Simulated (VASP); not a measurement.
# CaMg (P4/mmm) in VASP: further runs

Runs on CaMg. Level: r2SCAN. Tasks: single point.

Everything below comes from runs of VASP 6.6.1. Logs are shortened: lines on timing, memory, paths and dates and some standing lists are left out, and cuts for length are marked.

## 1. The cell of the first run

Symmetry: P4/mmm, No. 123, tetragonal system. The conventional cell has a = 3.991 Å, b = 3.991 Å, c = 3.827 Å, α = 90.00°, β = 90.00°, γ = 90.00°. Ca (site symmetry 4/mmm) has 8 Mg at 3.41 Å and 6 Ca at 3.83 to 3.99 Å within 4.5 Å. Mg (site symmetry 4/mmm) has 8 Ca at 3.41 Å and 6 Mg at 3.83 to 3.99 Å within 4.5 Å.

## 2. Single point, r2SCAN

POSCAR

```
CaMg
1.0
    3.9912501259      0.0000000000      0.0000000000
    0.0000000000      3.9912501259      0.0000000000
    0.0000000000      0.0000000000      3.8269887352
Ca Mg
1 1
Direct
    0.0000000000      0.0000000000      0.5000000000
    0.5000000000      0.5000000000      0.0000000000
```

INCAR.step1

```
SYSTEM = CaMg
PREC     = Accurate       ! precision mode
ENCUT    = 520            ! plane-wave cutoff, eV
ISMEAR   = 1              ! smearing method
SIGMA    = 0.1            ! smearing width, eV
LREAL    = .False.        ! projectors in reciprocal space
LASPH    = .True.         ! aspherical terms in the spheres
NELM     = 100            ! most SCF steps
NBANDS   = 13             ! bands
GGA      = PE             ! functional
ALGO     = Normal         ! electronic algorithm
EDIFF    = 1E-4           ! SCF threshold, eV
LWAVE    = .True.         ! write WAVECAR
LCHARG   = .False.        ! write CHGCAR
```

INCAR.step2

```
SYSTEM = CaMg
PREC     = Accurate       ! precision mode
ENCUT    = 520            ! plane-wave cutoff, eV
EDIFF    = 1E-6           ! SCF threshold, eV
ISMEAR   = 1              ! smearing method
SIGMA    = 0.1            ! smearing width, eV
LREAL    = .False.        ! projectors in reciprocal space
LASPH    = .True.         ! aspherical terms in the spheres
NELM     = 100            ! most SCF steps
ALGO     = Normal         ! electronic algorithm
ISIF     = 2              ! what is computed and relaxed
LWAVE    = .False.        ! write WAVECAR
LCHARG   = .False.        ! write CHGCAR
METAGGA  = R2SCAN         ! meta-GGA
LMIXTAU  = .True.       
NBANDS   = 13             ! bands
ISTART   = 1
```

KPOINTS

```
regular mesh
0
Gamma
  6 6 6
  0 0 0
```

Potentials or basis: VASP PAW PBE potentials, release 64 (Ca_sv, Mg).

On the command line:

```console
> cat potpaw_PBE.64/Ca_sv/POTCAR potpaw_PBE.64/Mg/POTCAR > POTCAR
> cp INCAR.step1 INCAR
> mpirun -np 1 vasp_std > vasp.out
> cp INCAR.step2 INCAR
> mpirun -np 1 vasp_std > vasp.out
```

OUTCAR:

```text
SYSTEM = CaMg
   PREC = Accurate
   ENCUT = 520
   EDIFF = 1E-6
   ISMEAR = 1
   LREAL = .False.
   LASPH = .True.
   NELM = 100
   ISIF = 2
   METAGGA = R2SCAN
   ISTART = 1

 ion  position               nearest neighbor table
   1  0.000  0.000  0.500-   2 3.41   2 3.41   2 3.41   2 3.41   2 3.41   2 3.41   2 3.41   2 3.41

   2  0.500  0.500  0.000-   1 3.41   1 3.41   1 3.41   1 3.41   1 3.41   1 3.41   1 3.41   1 3.41

  LATTYP: Found a simple tetragonal cell.
 ALAT       =     3.9912501259
 C/A-ratio  =     0.9588446262

  Lattice vectors:

 A1 = (   3.9912501259,   0.0000000000,   0.0000000000)
 A2 = (   0.0000000000,   3.9912501259,   0.0000000000)
 A3 = (   0.0000000000,   0.0000000000,   3.8269887352)

Analysis of symmetry for initial positions (statically):
=====================================================================
 Subroutine PRICEL returns:
 Original cell was already a primitive cell.

 Routine SETGRP: Setting up the symmetry group for a
 simple tetragonal supercell.

 Subroutine GETGRP returns: Found 16 space group operations
 (whereof 16 operations were pure point group operations)
 out of a pool of 16 trial point group operations.

The static configuration has the point symmetry D_4h.

Analysis of symmetry for dynamics (positions and initial velocities):
=====================================================================
 Subroutine PRICEL returns:
 Original cell was already a primitive cell.

 Routine SETGRP: Setting up the symmetry group for a
 simple tetragonal supercell.

 Subroutine GETGRP returns: Found 16 space group operations
 (whereof 16 operations were pure point group operations)
 out of a pool of 16 trial point group operations.

The dynamic configuration has the point symmetry D_4h.

 Subroutine INISYM returns: Found 16 space group operations
 (whereof 16 operations are pure point group operations),
 and found     1 'primitive' translations

----------------------------------------------------------------------------------------

                                     Primitive cell

  volume of cell :      60.9642

  direct lattice vectors                    reciprocal lattice vectors
     3.991250126  0.000000000  0.000000000     0.250548066  0.000000000  0.000000000
     0.000000000  3.991250126  0.000000000     0.000000000  0.250548066  0.000000000
     0.000000000  0.000000000  3.826988735     0.000000000  0.000000000  0.261302050

  length of vectors
     3.991250126  3.991250126  3.826988735     0.250548066  0.250548066  0.261302050

  position of ions in fractional coordinates (direct lattice)
     0.000000000  0.000000000  0.500000000
     0.500000000  0.500000000  0.000000000

  ion indices of the primitive-cell ions
   primitive index   ion index
                 1           1
                 2           2

----------------------------------------------------------------------------------------

 KPOINTS: regular mesh

Automatic generation of k-mesh.
 Grid dimensions read from file:
 generate k-points for:    6    6    6

 Generating k-lattice:

  Cartesian coordinates                     Fractional coordinates (reciprocal lattice)
     0.041758011  0.000000000  0.000000000     0.166666667  0.000000000  0.000000000
     0.000000000  0.041758011  0.000000000     0.000000000  0.166666667  0.000000000
     0.000000000  0.000000000  0.043550342     0.000000000  0.000000000  0.166666667

  Length of vectors
     0.041758011  0.041758011  0.043550342

  Shift w.r.t. Gamma in fractional coordinates (k-lattice)
     0.000000000  0.000000000  0.000000000

 Subroutine IBZKPT returns following result:
 ===========================================

 Found     40 irreducible k-points:

 Following reciprocal coordinates:
            Coordinates               Weight
  0.000000  0.000000  0.000000      1.000000
  0.166667  0.000000  0.000000      4.000000
  0.333333  0.000000  0.000000      4.000000
  0.500000  0.000000  0.000000      2.000000
  0.166667  0.166667  0.000000      4.000000
  0.333333  0.166667  0.000000      8.000000
[... 16 lines left out ...]
  0.333333  0.000000  0.333333      8.000000
  0.500000  0.000000  0.333333      4.000000
 [... further k-points ...]
   k-points           NKPTS =     40   k-points in BZ     NKDIM =     40   number of bands    NBANDS=     13
   number of dos      NEDOS =    301   number of ions     NIONS =      2
   total plane-waves  NPLWV =  25200
   dimension x,y,z NGX =    30 NGY =   30 NGZ =   28
   dimension x,y,z NGXF=    60 NGYF=   60 NGZF=   56
   ions per type =               1   1
   NGX,Y,Z   is equivalent  to a cutoff of  12.50, 12.50, 12.16 a.u.
   NGXF,Y,Z  is equivalent  to a cutoff of  24.99, 24.99, 24.33 a.u.
 SYSTEM =  CaMg
   PREC   = accura    normal or accurate (medium, high low for compatibility)
   ISTART =      1    job   : 0-new  1-cont  2-samecut
   ICHARG =      0    charge: 1-file 2-atom 10-const
   ISPIN  =      1    spin polarized calculation?
   LNONCOLLINEAR =      F non collinear calculations
   LSORBIT =      F    spin-orbit coupling
   LASPH  =      T    aspherical Exc in radial PAW
   ENCUT  =  520.0 eV  38.22 Ry    6.18 a.u.   7.42  7.42  7.12*2*pi/ulx,y,z
   NELM   =    100;   NELMIN=  2; NELMDL=  0     # of ELM steps
   EDIFF  = 0.1E-05   stopping-criterion for ELM
   LREAL  =      F    real-space projection
   EDIFFG = 0.1E-04   stopping-criterion for IOM
   NSW    =      0    number of steps for IOM
   IBRION =     -1    ionic relax: 0-MD 1-quasi-New 2-CG
   NFREE  =      0    steps in history (QN), initial steepest desc. (CG)
   ISIF   =      2    stress and relaxation
   ISYM   =      2    0-nonsym 1-usesym 2-fastsym
   POTIM  = 0.5000    time-step for ionic-motion
   TEBEG  =    0.0;   TEEND  =   0.0 temperature during run
   PSTRESS=    0.0 pullay stress
   NELECT =      12.0000    total number of electrons
   NUPDOWN=      -1.0000    fix difference up-down
   EMIN   =  10.00;   EMAX   =-10.00  energy-range for DOS
   EFERMI =   0.00;   METHOD = LEGACY
   ISMEAR =     1;   SIGMA  =   0.10  broadening in eV -4-tet -1-fermi 0-gaus
   EFERMI_NEDOS =   21; number of points for ismear=-14 and -15
   IALGO  =     38    algorithm
   IMIX   =      4    mixing-type and parameters
     AMIX     =   0.40;   BMIX     =  1.00
     AMIX_MAG =   1.60;   BMIX_MAG =  1.00
  volume/ion in A,a.u.               =      30.48       205.70
  Fermi-wavevector in a.u.,A,eV,Ry     =   0.952307  1.799599 12.338964  0.906888
  Thomas-Fermi vector in A             =   2.080857
   LORBIT       =      0    0 simple, 1 ext, 2 COOP (PROOUT), +10 PAW based schemes
   METAGGA = R2SCAN    functional components
   LHFCALC =     F    Hartree Fock is set to
   AEXX    =    0.0000 exact exchange contribution
   IVDW    =     0    specifies the selected vdW correction
   LEPSILON=     F    determine dielectric tensor
   LRPA    =     F    only Hartree local field effects (RPA)
 non-spin polarized calculation
 Methfessel and Paxton  Order N= 1 SIGMA  =   0.10
  energy-cutoff  :      520.00
  volume of cell :       60.96
 maximum number of plane-waves:      1663
 NGX is ok and might be reduce to    30
   NGX = 15   NGY = 15   NGZ = 15

 number of electron      11.9999999 magnetization

 Free energy of the ion-electron system (eV)
  ---------------------------------------------------
  ext. energy  EPLUGINS =         0.00000000
  ---------------------------------------------------
  free energy    TOTEN  =       -11.31502019 eV

  energy without entropy =      -11.31602833  energy(sigma->0) =      -11.31535624

 E-fermi :   2.2735     XC(G=0):  -8.7522

 val. band max:        2.2500413811   @ k =   0.3333   0.0000   0.3333
 cond. band min:       2.3150321805   @ k =   0.3333   0.3333   0.3333
 fundamental gap:      0.0649907994
 Fermi energy:         2.2734813919

 k-point     1 :       0.0000    0.0000    0.0000
  band No.  band energies     occupation
      1     -40.9217      2.00000
      2     -21.0200      2.00000
      3     -21.0200      2.00000
      4     -21.0080      2.00000
      5      -3.2325      2.00000
      6       3.4095     -0.00000
      7       3.5273     -0.00000
      8       6.3816      0.00000
      9       6.3816      0.00000
     10       6.4981      0.00000
     11       6.6718      0.00000
     12       6.6718      0.00000
     13       7.2375      0.00000

 k-point     2 :       0.1667    0.0000    0.0000
  band No.  band energies     occupation
      1     -40.9207      2.00000
      2     -21.0378      2.00000
      3     -21.0184      2.00000
      4     -21.0066      2.00000
      5      -2.9311      2.00000
      6       2.7587     -0.00000
      7       3.6643     -0.00000
      8       5.5517      0.00000
      9       6.0001      0.00000
     10       6.2292      0.00000
     11       6.7128      0.00000
     12       7.5308      0.00000
     13       8.1240      0.00000

 k-point     3 :       0.3333    0.0000    0.0000
  band No.  band energies     occupation
      1     -40.9188      2.00000
      2     -21.0732      2.00000
      3     -21.0152      2.00000
      4     -21.0036      2.00000
      5      -2.0618      2.00000
      6       1.1027      2.00000
      7       4.0663     -0.00000
      8       4.9622      0.00000
      9       5.4098      0.00000
     10       6.7516      0.00000
     11       6.7976      0.00000
     12       8.7630      0.00000
     13       8.9460      0.00000
[... 305 lines left out ...]
 k-point    23 :       0.3333    0.0000    0.3333
  band No.  band energies     occupation
      1     -40.9138      2.00000
      2     -21.0796      2.00000
      3     -21.0634      2.00000
      4     -21.0080      2.00000
      5      -0.9342      2.00000
      6       2.0117      2.00134
      7       2.2500      1.38490
      8       4.4234      0.00000
      9       5.2938      0.00000
     10       5.6991      0.00000
     11       7.2086      0.00000
     12       7.6790      0.00000
     13       9.1775      0.00000

 k-point    24 :       0.5000    0.0000    0.3333
  band No.  band energies     occupation
      1     -40.9129      2.00000
      2     -21.0802      2.00000
      3     -21.0774      2.00000
      4     -21.0065      2.00000
      5      -0.1342      2.00000
      6       0.9314      2.00000
      7       2.7906     -0.00000
      8       3.8645     -0.00000
      9       5.2715      0.00000
     10       5.6436      0.00000
     11       7.3422      0.00000
     12       8.0163      0.00000
     13       8.6884      0.00000

 [... further k-points ...]

------------------------ aborting loop because EDIFF is reached ----------------------------------------

  FORCE on cell =-STRESS in cart. coord.  units (eV):
  Direction    XX          YY          ZZ          XY          YZ          ZX
  --------------------------------------------------------------------------------------
  -------------------------------------------------------------------------------------
  Total        0.4186464      0.4186464      0.2905958      0.0000000     -0.0000000     -0.0000000
  in kB       11.0022836     11.0022836      7.6370366      0.0000000     -0.0000000     -0.0000000
  external PRESSURE =       9.8805346 kB  Pullay stress =       0.0000000 kB

 VOLUME and BASIS-vectors are now :
 -----------------------------------------------------------------------------
  energy-cutoff  :      520.00
  volume of cell :       60.96
      direct lattice vectors                 reciprocal lattice vectors
     3.991250126  0.000000000  0.000000000     0.250548066  0.000000000  0.000000000
     0.000000000  3.991250126  0.000000000     0.000000000  0.250548066  0.000000000
     0.000000000  0.000000000  3.826988735     0.000000000  0.000000000  0.261302050

 POSITION                                       TOTAL-FORCE (eV/Angst)
 -----------------------------------------------------------------------------------
      0.00000      0.00000      1.91349         0.000000      0.000000      0.000000
      1.99563      1.99563      0.00000         0.000000      0.000000      0.000000
 -----------------------------------------------------------------------------------
    total drift:                                0.000000      0.000000      0.000000

  FREE ENERGIE OF THE ION-ELECTRON SYSTEM (eV)
  ---------------------------------------------------
  free  energy   TOTEN  =       -11.3150201911 eV

  energy  without entropy=      -11.3160283331  energy(sigma->0) =      -11.31535624
```

Run time: 89 s. Hardware: 1 thread of Intel Xeon 6975P-C, shared host; peak memory 0.19 GiB.

What came out:

| Item | Value |
| --- | --- |
| Free energy | -11.3150 eV |
| Pressure | 1.0 GPa |
| Band gap on the k mesh | zero (band 6 reaches 3.41 eV, above the bottom of band 7 at 1.75 eV) |

Stress tensor (GPa, compression positive):
```
1.10 0.00 0.00
0.00 1.10 0.00
0.00 0.00 0.76
```

Caveat: the PAW data sets were made with another functional, which shifts forces and pressure a little.

## 3. Single point, r2SCAN

This run uses another cell than the first one, of 31.32 Å³/atom, 1.027 times its volume.

POSCAR

```
CaMg
1.0
    4.0273720000      0.0000000000      0.0000000000
    0.0000000000      4.0273720000      0.0000000000
    0.0000000000      0.0000000000      3.8616240000
Ca Mg
1 1
Direct
    0.0000000000      0.0000000000      0.5000000000
    0.5000000000      0.5000000000      0.0000000000
```

INCAR.step1

```
PREC = Accurate ; ENCUT = 520
ISMEAR = 1 ; SIGMA = 0.1
LREAL = False ; LASPH = True
NELM = 100 ; NBANDS = 13
GGA = PE ; ALGO = Normal
EDIFF = 1E-4 ; LWAVE = True
LCHARG = False
```

INCAR.step2

```
PREC = Accurate ; ENCUT = 520
EDIFF = 1E-6 ; ISMEAR = 1
SIGMA = 0.1 ; LREAL = False
LASPH = True ; NELM = 100
ALGO = Normal ; ISIF = 2
LWAVE = False ; LCHARG = False
METAGGA = R2SCAN ; LMIXTAU = True
NBANDS = 13 ; ISTART = 1
```

KPOINTS

```
regular mesh
0
Gamma
  6 6 6
```

Potentials or basis: VASP PAW PBE potentials, release 64 (Ca_sv, Mg).

On the command line:

```console
> cat potpaw_PBE.64/Ca_sv/POTCAR potpaw_PBE.64/Mg/POTCAR > POTCAR
> cp INCAR.step1 INCAR
> mpirun -np 1 vasp_std > vasp.out
> cp INCAR.step2 INCAR
> mpirun -np 1 vasp_std > vasp.out
```

Wall time 1.8 min (1 thread of Intel Xeon 6975P-C, shared host); peak memory 0.19 GiB.

Results (log left out):

* Free energy: -11.3215 eV
* Pressure: 0.2 GPa
* Band gap on the k mesh: zero (band 6 reaches 3.31 eV, above the bottom of band 7 at 1.63 eV)

Stress tensor (GPa, compression positive):
```
0.30 0.00 0.00
0.00 0.30 0.00
0.00 0.00 0.04
```

Levels at points of the mesh, in eV from the Fermi level:
| k point | band 2 | band 3 | band 4 | band 5 | band 6 | band 7 | band 8 | band 9 | band 10 | band 11 |
| --- | --- | --- | --- | --- | --- | --- | --- | --- | --- | --- |
| (0.00, 0.00, 0.00) | -23.37 | -23.37 | -23.35 | -5.44 | 1.15 | 1.27 | 4.01 | 4.01 | 4.15 | 4.32 |
| (0.50, 0.00, 0.00) | -23.43 | -23.36 | -23.35 | -3.21 | -2.59 | 2.04 | 2.45 | 2.89 | 4.48 | 4.91 |
| (0.50, 0.50, 0.00) | -23.42 | -23.42 | -23.34 | -2.01 | -0.53 | -0.53 | 0.40 | 3.41 | 3.41 | 4.96 |
| (0.00, 0.00, 0.50) | -23.45 | -23.36 | -23.36 | -2.95 | -2.46 | 2.13 | 2.47 | 2.47 | 4.39 | 5.25 |
| (0.50, 0.00, 0.50) | -23.44 | -23.42 | -23.35 | -1.81 | -0.41 | -0.31 | 0.54 | 3.08 | 3.18 | 5.03 |
| (0.50, 0.50, 0.50) | -23.43 | -23.41 | -23.41 | -0.28 | -0.28 | -0.27 | 1.72 | 2.83 | 2.83 | 2.87 |

Caveat: the PAW data sets were made with another functional, which shifts forces and pressure a little.

## 4. Single point, r2SCAN

This run uses another cell than the first one, of 32.15 Å³/atom, 1.055 times its volume.

POSCAR

```
CaMg
1.0
    4.0628572822      0.0000000000      0.0000000000
    0.0000000000      4.0628572822      0.0000000000
    0.0000000000      0.0000000000      3.8956488721
Ca Mg
1 1
Direct
    0.0000000000      0.0000000000      0.5000000000
    0.5000000000      0.5000000000      0.0000000000
```

INCAR.step1

```
  ALGO = Normal
  EDIFF = 1E-4
  ENCUT = 520
  GGA = PE
  ISMEAR = 1
  LASPH = T
  LCHARG = F
  LREAL = F
  LWAVE = T
  NBANDS = 13
  NELM = 100
  PREC = Accurate
  SIGMA = 0.1
```

INCAR.step2

```
  ALGO = Normal
  EDIFF = 1E-6
  ENCUT = 520
  ISIF = 2
  ISMEAR = 1
  ISTART = 1
  LASPH = T
  LCHARG = T
  LELF = T
  LMIXTAU = T
  LREAL = F
  LVHAR = T
  LWAVE = F
  METAGGA = R2SCAN
  NBANDS = 13
  NELM = 100
  PREC = Accurate
  SIGMA = 0.1
```

KPOINTS

```
k-points
0
Gamma
  6 6 6
```

On the command line:

```console
> cat potpaw_PBE.64/Ca_sv/POTCAR potpaw_PBE.64/Mg/POTCAR > POTCAR
> cp INCAR.step1 INCAR
> mpirun -np 1 vasp_std > vasp.out
> cp INCAR.step2 INCAR
> mpirun -np 1 vasp_std > vasp.out
```

It took 1.9 min on 1 thread of Intel Xeon 6975P-C, shared host; peak memory 0.19 GiB.

The run converged. Its results:

- Free energy: -11.3204 eV
- Pressure: -0.5 GPa
- Band gap on the k mesh: zero (band 6 reaches 3.21 eV, above the bottom of band 7 at 1.51 eV)

Stress tensor (GPa, compression positive):
```
-0.40  0.00  0.00
 0.00 -0.40  0.00
 0.00  0.00 -0.62
```

Levels at points of the mesh, in eV from the Fermi level:
| k point | band 3 | band 4 | band 5 | band 6 | band 7 | band 8 | band 9 | band 10 |
| --- | --- | --- | --- | --- | --- | --- | --- | --- |
| (0.00, 0.00, 0.00) | -23.44 | -23.43 | -5.37 | 1.17 | 1.28 | 3.92 | 3.92 | 4.08 |
| (0.50, 0.00, 0.00) | -23.43 | -23.42 | -3.19 | -2.56 | 2.03 | 2.42 | 2.85 | 4.40 |
| (0.50, 0.50, 0.00) | -23.49 | -23.42 | -1.98 | -0.53 | -0.53 | 0.38 | 3.37 | 3.37 |
| (0.00, 0.00, 0.50) | -23.43 | -23.43 | -2.94 | -2.43 | 2.12 | 2.44 | 2.44 | 4.31 |
| (0.50, 0.00, 0.50) | -23.48 | -23.42 | -1.78 | -0.42 | -0.32 | 0.53 | 3.04 | 3.14 |
| (0.50, 0.50, 0.50) | -23.48 | -23.48 | -0.25 | -0.25 | -0.24 | 1.61 | 2.77 | 2.77 |

Caveat: the PAW data sets were made with another functional, which shifts forces and pressure a little.

## 5. Summary

| cell | gap on the mesh (eV) | pressure (GPa) |
| --- | --- | --- |
| a = 3.991, b = 3.991, c = 3.827 Å, 2 atoms | none | 1.0 |
| a = 4.027, b = 4.027, c = 3.862 Å, 2 atoms | none | 0.2 |
| a = 4.063, b = 4.063, c = 3.896 Å, 2 atoms | none | -0.5 |

Alike in all rows: task single point; level r2SCAN; potentials or basis VASP PAW PBE potentials, release 64 (Ca_sv, Mg); no spin polarisation; k mesh 6 × 6 × 6; cutoff (eV) 520; smearing methfessel-paxton 0.1 eV.

Caveats: the PAW data sets were made with another functional, which shifts forces and pressure a little.

Total energies depend on the potentials used, so only differences within one code and one set of settings carry meaning.
